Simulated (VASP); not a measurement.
# TiZnH12O6F6 (R-3) in VASP: electric field gradients with r2SCAN

Aim: the electric field gradients of TiZnH12O6F6 with r2SCAN.

Program: VASP 6.6.1. These are calculated values, not measurements. Logs are shortened: lines on timing, memory, paths and dates and some standing lists are left out, and cuts for length are marked.

## 1. The cell of the first run

The structure is trigonal, space group R-3 (No. 148). Conventional cell: a = 9.390 Å, b = 9.390 Å, c = 9.566 Å, α = 90.00°, β = 90.00°, γ = 120.00°. Within 2.5 Å of Ti (site symmetry -3) lie 6 F at 1.88 Å. Zn (site symmetry -3) has 6 O at 2.09 Å and 12 H at 2.65 to 2.71 Å within 2.8 Å. Within 1.3 Å of H (site symmetry 1) lie 1 O at 0.98 Å. Within 1.3 Å of H (site symmetry 1) lie 1 O at 0.98 Å. Within 1.3 Å of O (site symmetry 1) lie 2 H at 0.98 Å. Within 2.3 Å of F (site symmetry 1) lie 2 H at 1.74 to 1.77 Å and 1 Ti at 1.88 Å.

## 2. Electric field gradients, r2SCAN

POSCAR reads:

```
TiZnH12O6F6
1.0
    4.6949063855      2.7106054655      3.1886065967
   -4.6949063855      2.7106054655      3.1886065967
    0.0000000000     -5.4212109310      3.1886065967
Ti Zn H O F
1 1 12 6 6
Direct
    0.5000000000      0.5000000000      0.5000000000
    0.0000000000      0.0000000000      0.0000000000
    0.9403912651      0.5828594393      0.8168153271
    0.8231899555      0.3093768643      0.2123700699
    0.8168153271      0.9403912651      0.5828594393
    0.7876299301      0.1768100445      0.6906231357
    0.6906231357      0.7876299301      0.1768100445
    0.5828594393      0.8168153271      0.9403912651
    0.4171405607      0.1831846729      0.0596087349
    0.3093768643      0.2123700699      0.8231899555
    0.2123700699      0.8231899555      0.3093768643
    0.1831846729      0.0596087349      0.4171405607
    0.1768100445      0.6906231357      0.7876299301
    0.0596087349      0.4171405607      0.1831846729
    0.9379668822      0.3085297696      0.1191427819
    0.8808572181      0.0620331178      0.6914702304
    0.6914702304      0.8808572181      0.0620331178
    0.3085297696      0.1191427819      0.9379668822
    0.1191427819      0.9379668822      0.3085297696
    0.0620331178      0.6914702304      0.8808572181
    0.7247307971      0.6893542614      0.4246734446
    0.6893542614      0.4246734446      0.7247307971
    0.5753265554      0.2752692029      0.3106457386
    0.4246734446      0.7247307971      0.6893542614
    0.3106457386      0.5753265554      0.2752692029
    0.2752692029      0.3106457386      0.5753265554
```

INCAR.step1 reads:

```
SYSTEM = TiZnH12O6F6
ALGO = Normal
EDIFF = 1E-4
ENCUT = 520
GGA = PE
ISMEAR = -1
LASPH = .True.
LCHARG = .False.
LREAL = Auto
LWAVE = .True.
NBANDS = 76
NELM = 100
PREC = Accurate
SIGMA = 0.02
```

INCAR.step2 reads:

```
SYSTEM = TiZnH12O6F6
ALGO = Normal
EDIFF = 1E-8
ENCUT = 520
ISIF = 2
ISMEAR = -1
ISTART = 1
LASPH = .True.
LCHARG = .False.
LEFG = .True.
LMIXTAU = .True.
LREAL = Auto
LWAVE = .False.
METAGGA = R2SCAN
NBANDS = 76
NELM = 100
PREC = Accurate
SIGMA = 0.02
```

KPOINTS reads:

```
k-points
0
Gamma
  4 4 4
  0 0 0
```

Potentials or basis: VASP PAW PBE potentials, release 64 (Ti_sv, Zn, H, O, F).

The run is started by

```sh
$ cat potpaw_PBE.64/Ti_sv/POTCAR potpaw_PBE.64/Zn/POTCAR potpaw_PBE.64/H/POTCAR potpaw_PBE.64/O/POTCAR potpaw_PBE.64/F/POTCAR > POTCAR
$ cp INCAR.step1 INCAR
$ mpirun -np 1 vasp_std > vasp.out
$ cp INCAR.step2 INCAR
$ mpirun -np 1 vasp_std > vasp.out
```

OUTCAR:

```text
SYSTEM = TiZnH12O6F6
   EDIFF = 1E-8
   ENCUT = 520
   ISIF = 2
   ISMEAR = -1
   ISTART = 1
   LASPH = .True.
   LREAL = Auto
   METAGGA = R2SCAN
   NELM = 100
   PREC = Accurate

 ion  position               nearest neighbor table
   1  0.500  0.500  0.500-  23 1.88  24 1.88  22 1.88  25 1.88  21 1.88  26 1.88
   2  0.000  0.000  0.000-  15 2.09  20 2.09  18 2.09  17 2.09  19 2.09  16 2.09
   3  0.940  0.583  0.817-  20 0.98
   4  0.823  0.309  0.212-  15 0.98
   5  0.817  0.940  0.583-  16 0.98
   6  0.788  0.177  0.691-  16 0.98
   7  0.691  0.788  0.177-  17 0.98
   8  0.583  0.817  0.940-  17 0.98
   9  0.417  0.183  0.060-  18 0.98
  10  0.309  0.212  0.823-  18 0.98
  11  0.212  0.823  0.309-  19 0.98
  12  0.183  0.060  0.417-  19 0.98
  13  0.177  0.691  0.788-  20 0.98
  14  0.060  0.417  0.183-  15 0.98
  15  0.938  0.309  0.119-  14 0.98   4 0.98   2 2.09
  16  0.881  0.062  0.691-   5 0.98   6 0.98   2 2.09
  17  0.691  0.881  0.062-   8 0.98   7 0.98   2 2.09
  18  0.309  0.119  0.938-   9 0.98  10 0.98   2 2.09
  19  0.119  0.938  0.309-  12 0.98  11 0.98   2 2.09
  20  0.062  0.691  0.881-   3 0.98  13 0.98   2 2.09
  21  0.725  0.689  0.425-   1 1.88
  22  0.689  0.425  0.725-   1 1.88
  23  0.575  0.275  0.311-   1 1.88
  24  0.425  0.725  0.689-   1 1.88
  25  0.311  0.575  0.275-   1 1.88
  26  0.275  0.311  0.575-   1 1.88

  LATTYP: Found a trigonal (rhomboedric) cell.
 ALAT       =     6.2894149161
 COS(alpha) =    -0.1144571558

  Lattice vectors:

 A1 = (   4.6949063855,   2.7106054655,   3.1886065967)
 A2 = (  -4.6949063855,   2.7106054655,   3.1886065967)
 A3 = (   0.0000000000,  -5.4212109310,   3.1886065967)

Analysis of symmetry for initial positions (statically):
=====================================================================
 Subroutine PRICEL returns:
 Original cell was already a primitive cell.

 Routine SETGRP: Setting up the symmetry group for a
 trigonal (rhombohedral) supercell.

 Subroutine GETGRP returns: Found  6 space group operations
 (whereof  6 operations were pure point group operations)
 out of a pool of 12 trial point group operations.

The static configuration has the point symmetry S_6 .

Analysis of symmetry for dynamics (positions and initial velocities):
=====================================================================
 Subroutine PRICEL returns:
 Original cell was already a primitive cell.

 Routine SETGRP: Setting up the symmetry group for a
 trigonal (rhombohedral) supercell.

 Subroutine GETGRP returns: Found  6 space group operations
 (whereof  6 operations were pure point group operations)
 out of a pool of 12 trial point group operations.

The dynamic configuration has the point symmetry S_6 .

 Subroutine INISYM returns: Found  6 space group operations
 (whereof  6 operations are pure point group operations),
 and found     1 'primitive' translations

----------------------------------------------------------------------------------------

                                     Primitive cell

  volume of cell :     243.4700

  direct lattice vectors                    reciprocal lattice vectors
     4.694906386  2.710605466  3.188606597     0.106498396  0.061486878  0.104538871
    -4.694906386  2.710605466  3.188606597    -0.106498396  0.061486878  0.104538871
     0.000000000 -5.421210931  3.188606597     0.000000000 -0.122973755  0.104538871

  length of vectors
     6.289414916  6.289414916  6.289414916     0.161402974  0.161402974  0.161402974

  position of ions in fractional coordinates (direct lattice)
[... 115 lines left out ...]
   NELM   =    100;   NELMIN=  2; NELMDL=  0     # of ELM steps
   EDIFF  = 0.1E-07   stopping-criterion for ELM
   LREAL  =      T    real-space projection
   EDIFFG = 0.1E-06   stopping-criterion for IOM
   NSW    =      0    number of steps for IOM
   IBRION =     -1    ionic relax: 0-MD 1-quasi-New 2-CG
   NFREE  =      0    steps in history (QN), initial steepest desc. (CG)
   ISIF   =      2    stress and relaxation
   ISYM   =      2    0-nonsym 1-usesym 2-fastsym
   POTIM  = 0.5000    time-step for ionic-motion
   TEBEG  =    0.0;   TEEND  =   0.0 temperature during run
   PSTRESS=    0.0 pullay stress
   NELECT =     114.0000    total number of electrons
   NUPDOWN=      -1.0000    fix difference up-down
   EMIN   =  10.00;   EMAX   =-10.00  energy-range for DOS
   EFERMI =   0.00;   METHOD = LEGACY
   ISMEAR =    -1;   SIGMA  =   0.02  broadening in eV -4-tet -1-fermi 0-gaus
   EFERMI_NEDOS =   21; number of points for ismear=-14 and -15
   IALGO  =     38    algorithm
   IMIX   =      4    mixing-type and parameters
     AMIX     =   0.40;   BMIX     =  1.00
     AMIX_MAG =   1.60;   BMIX_MAG =  1.00
  volume/ion in A,a.u.               =       9.36        63.19
  Fermi-wavevector in a.u.,A,eV,Ry     =   1.271241  2.402298 21.987753  1.616054
  Thomas-Fermi vector in A             =   2.404185
   LORBIT       =      0    0 simple, 1 ext, 2 COOP (PROOUT), +10 PAW based schemes
   METAGGA = R2SCAN    functional components
   LHFCALC =     F    Hartree Fock is set to
   AEXX    =    0.0000 exact exchange contribution
   IVDW    =     0    specifies the selected vdW correction
   LEPSILON=     F    determine dielectric tensor
   LRPA    =     F    only Hartree local field effects (RPA)
 non-spin polarized calculation
  energy-cutoff  :      520.00
  volume of cell :      243.47
 maximum number of plane-waves:      6606
 NGX is ok and might be reduce to    48
   NGX = 23   NGY = 23   NGZ = 23

 number of electron     113.9999979 magnetization

 Free energy of the ion-electron system (eV)
  ---------------------------------------------------
  ext. energy  EPLUGINS =         0.00000000
  ---------------------------------------------------
  free energy    TOTEN  =      -163.08840702 eV

  energy without entropy =     -163.08840702  energy(sigma->0) =     -163.08840702

 E-fermi :  -1.6176     XC(G=0):  -9.0221

 val. band max:       -2.1796165096   @ k =   0.5000   0.5000   0.5000
 cond. band min:       1.1900805549   @ k =   0.5000   0.5000   0.5000
 fundamental gap:      3.3696970645
 Fermi energy:        -1.6176439162

 k-point     1 :       0.0000    0.0000    0.0000
  band No.  band energies     occupation
      1     -61.6444      2.00000
      2     -36.9248      2.00000
      3     -36.9222      2.00000
      4     -36.9222      2.00000
      5     -25.5434      2.00000
      6     -25.2518      2.00000
[... 997 lines left out ...]
     68       7.1859      0.00000
     69       7.8598      0.00000
 [bands above 69 left out]

------------------------ aborting loop because EDIFF is reached ----------------------------------------

  FORCE on cell =-STRESS in cart. coord.  units (eV):
  Direction    XX          YY          ZZ          XY          YZ          ZX
  --------------------------------------------------------------------------------------
  -------------------------------------------------------------------------------------
  Total       -0.8839399     -0.8839399     -1.3909668      0.0000103      0.0000000     -0.0000000
  in kB       -5.8168506     -5.8168506     -9.1533891      0.0000678      0.0000000     -0.0000000
  external PRESSURE =      -6.9290301 kB  Pullay stress =       0.0000000 kB

 VOLUME and BASIS-vectors are now :
 -----------------------------------------------------------------------------
  energy-cutoff  :      520.00
  volume of cell :      243.47
      direct lattice vectors                 reciprocal lattice vectors
     4.694906386  2.710605466  3.188606597     0.106498396  0.061486878  0.104538871
    -4.694906386  2.710605466  3.188606597    -0.106498396  0.061486878  0.104538871
     0.000000000 -5.421210931  3.188606597     0.000000000 -0.122973755  0.104538871

 POSITION                                       TOTAL-FORCE (eV/Angst)
 -----------------------------------------------------------------------------------
      0.00000      0.00000      4.78291        -0.000000      0.000000     -0.000000
      0.00000      0.00000      0.00000        -0.000000      0.000000     -0.000000
      1.67858     -0.29920      7.46155         0.031606      0.038192      0.299983
      2.41230      1.91864      4.28847         0.174783      0.271478     -0.016765
     -0.58018      1.60329      7.46155        -0.048878      0.008276      0.299983
      2.86774     -1.12980      5.27735         0.322498     -0.015627      0.016765
[... 18 lines left out ...]
     -1.24265      0.90923      3.70274         0.104847     -0.073796      0.081621
     -0.16609     -1.53078      3.70274         0.011486      0.127698      0.081621
 -----------------------------------------------------------------------------------
    total drift:                                0.000000      0.000000     -0.000000

  FREE ENERGIE OF THE ION-ELECTRON SYSTEM (eV)
  ---------------------------------------------------
  free  energy   TOTEN  =      -163.0884070159 eV

  energy  without entropy=     -163.0884070159  energy(sigma->0) =     -163.08840702

 Electric field gradients (V/A^2)
---------------------------------------------------------------------
 ion       V_xx      V_yy      V_zz      V_xy      V_xz      V_yz
---------------------------------------------------------------------
   1      -1.361    -1.361     2.722    -0.000    -0.000    -0.000
   2       0.395     0.395    -0.790     0.000    -0.000     0.000
   3     -17.832   -13.353    31.185     3.074     2.580    14.639
   4      -2.636    18.265   -15.629    25.531     1.147     3.385
   5     -11.811   -19.374    31.185     0.403   -13.968    -5.085
   6      35.150   -19.521   -15.629    -3.715    -3.505    -0.699
[... 18 lines left out ...]
  25      13.449   -18.868     5.420   -21.788    22.306    -8.471
  26     -29.658    24.238     5.420    -3.100    -3.817    23.553
---------------------------------------------------------------------

 Electric field gradients after diagonalization (V/A^2)
 (convention: |V_zz| > |V_xx| > |V_yy|)
----------------------------------------------------------------------
 ion       V_xx      V_yy      V_zz     asymmetry (V_yy - V_xx)/ V_zz
----------------------------------------------------------------------
   1      -1.361    -1.361     2.722       0.000
   2       0.395     0.395    -0.790       0.000
   3     -20.094   -15.682    35.776       0.123
   4     -19.983   -15.650    35.633       0.122
   5     -20.094   -15.682    35.776       0.123
   6     -19.983   -15.650    35.633       0.122
[... 18 lines left out ...]
  25     -30.077   -10.431    40.508       0.485
  26     -30.077   -10.431    40.508       0.485
----------------------------------------------------------------------

           NMR quadrupolar parameters

 Cq : quadrupolar parameter    Cq=e*Q*V_zz/h
 eta: asymmetry parameters     (V_yy - V_xx)/ V_zz
 Q  : nuclear electric quadrupole moment in mb (millibarn)
----------------------------------------------------------------------
 ion       Cq(MHz)       eta       Q (mb)
----------------------------------------------------------------------
   1       0.007       0.000       1.000
   2      -0.002       0.000       1.000
   3       0.087       0.123       1.000
   4       0.086       0.122       1.000
   5       0.087       0.123       1.000
   6       0.086       0.122       1.000
[... 18 lines left out ...]
  25       0.098       0.485       1.000
  26       0.098       0.485       1.000
----------------------------------------------------------------------
```

Wall time 19 min (1 thread of Intel Xeon Platinum 8488C (Sapphire Rapids), shared host); peak memory 0.46 GiB.

Results:

```yaml
Free_energy: -163.0884 eV
Pressure: -0.7 GPa
Largest_force: 0.323 eV/Å
Band_gap_on_the_k_mesh: 3.37 eV
Largest_electric_field_gradient_by_atom: Ti +2.7; Zn -0.8; H +35.8, +35.6 (each value once); O -141.3; F +40.5 V/Å²
```

Forces on the atoms (eV/Å):
```
Ti   0.000  0.000  0.000
Zn   0.000  0.000  0.000
H    0.032  0.038  0.300
H    0.175  0.271 -0.017
H   -0.049  0.008  0.300
H    0.322 -0.016  0.017
H   -0.148  0.287  0.017
H    0.017 -0.046  0.300
H   -0.017  0.046 -0.300
H    0.148 -0.287 -0.017
H   -0.322  0.016 -0.017
H    0.049 -0.008 -0.300
H   -0.175 -0.271  0.017
H   -0.032 -0.038 -0.300
O   -0.015 -0.223  0.229
O   -0.201 -0.099 -0.229
O    0.186 -0.124 -0.229
O   -0.186  0.124  0.229
O    0.201  0.099  0.229
O    0.015  0.223 -0.229
F   -0.011 -0.128 -0.082
F   -0.105  0.074 -0.082
F   -0.116 -0.054  0.082
F    0.116  0.054 -0.082
F    0.105 -0.074  0.082
F    0.011  0.128  0.082
```

Stress tensor (GPa, compression positive):
```
-0.58  0.00  0.00
 0.00 -0.58  0.00
 0.00  0.00 -0.92
```

Electric field gradients, principal values (V/Å²):
```
atom    least   middle  greatest (by size)
1 Ti   -1.361   -1.361               2.722
2 Zn    0.395    0.395              -0.790
 3 H  -15.682  -20.094              35.776
 4 H  -15.650  -19.983              35.633
 5 H  -15.682  -20.094              35.776
 6 H  -15.650  -19.983              35.633
 7 H  -15.650  -19.983              35.633
 8 H  -15.682  -20.094              35.776
 9 H  -15.682  -20.094              35.776
10 H  -15.650  -19.983              35.633
11 H  -15.650  -19.983              35.633
12 H  -15.682  -20.094              35.776
13 H  -15.650  -19.983              35.633
14 H  -15.682  -20.094              35.776
15 O   21.543  119.732            -141.274
16 O   21.543  119.732            -141.274
17 O   21.543  119.732            -141.274
18 O   21.543  119.732            -141.274
19 O   21.543  119.732            -141.274
20 O   21.543  119.732            -141.274
21 F  -10.431  -30.077              40.508
22 F  -10.431  -30.077              40.508
23 F  -10.431  -30.077              40.508
24 F  -10.431  -30.077              40.508
25 F  -10.431  -30.077              40.508
26 F  -10.431  -30.077              40.508
```

Caveat: without QUAD_EFG the Cq values of the log hold for a quadrupole moment of 1 mb, not for the nuclei; the PAW data sets were made with another functional, which shifts forces and pressure a little.
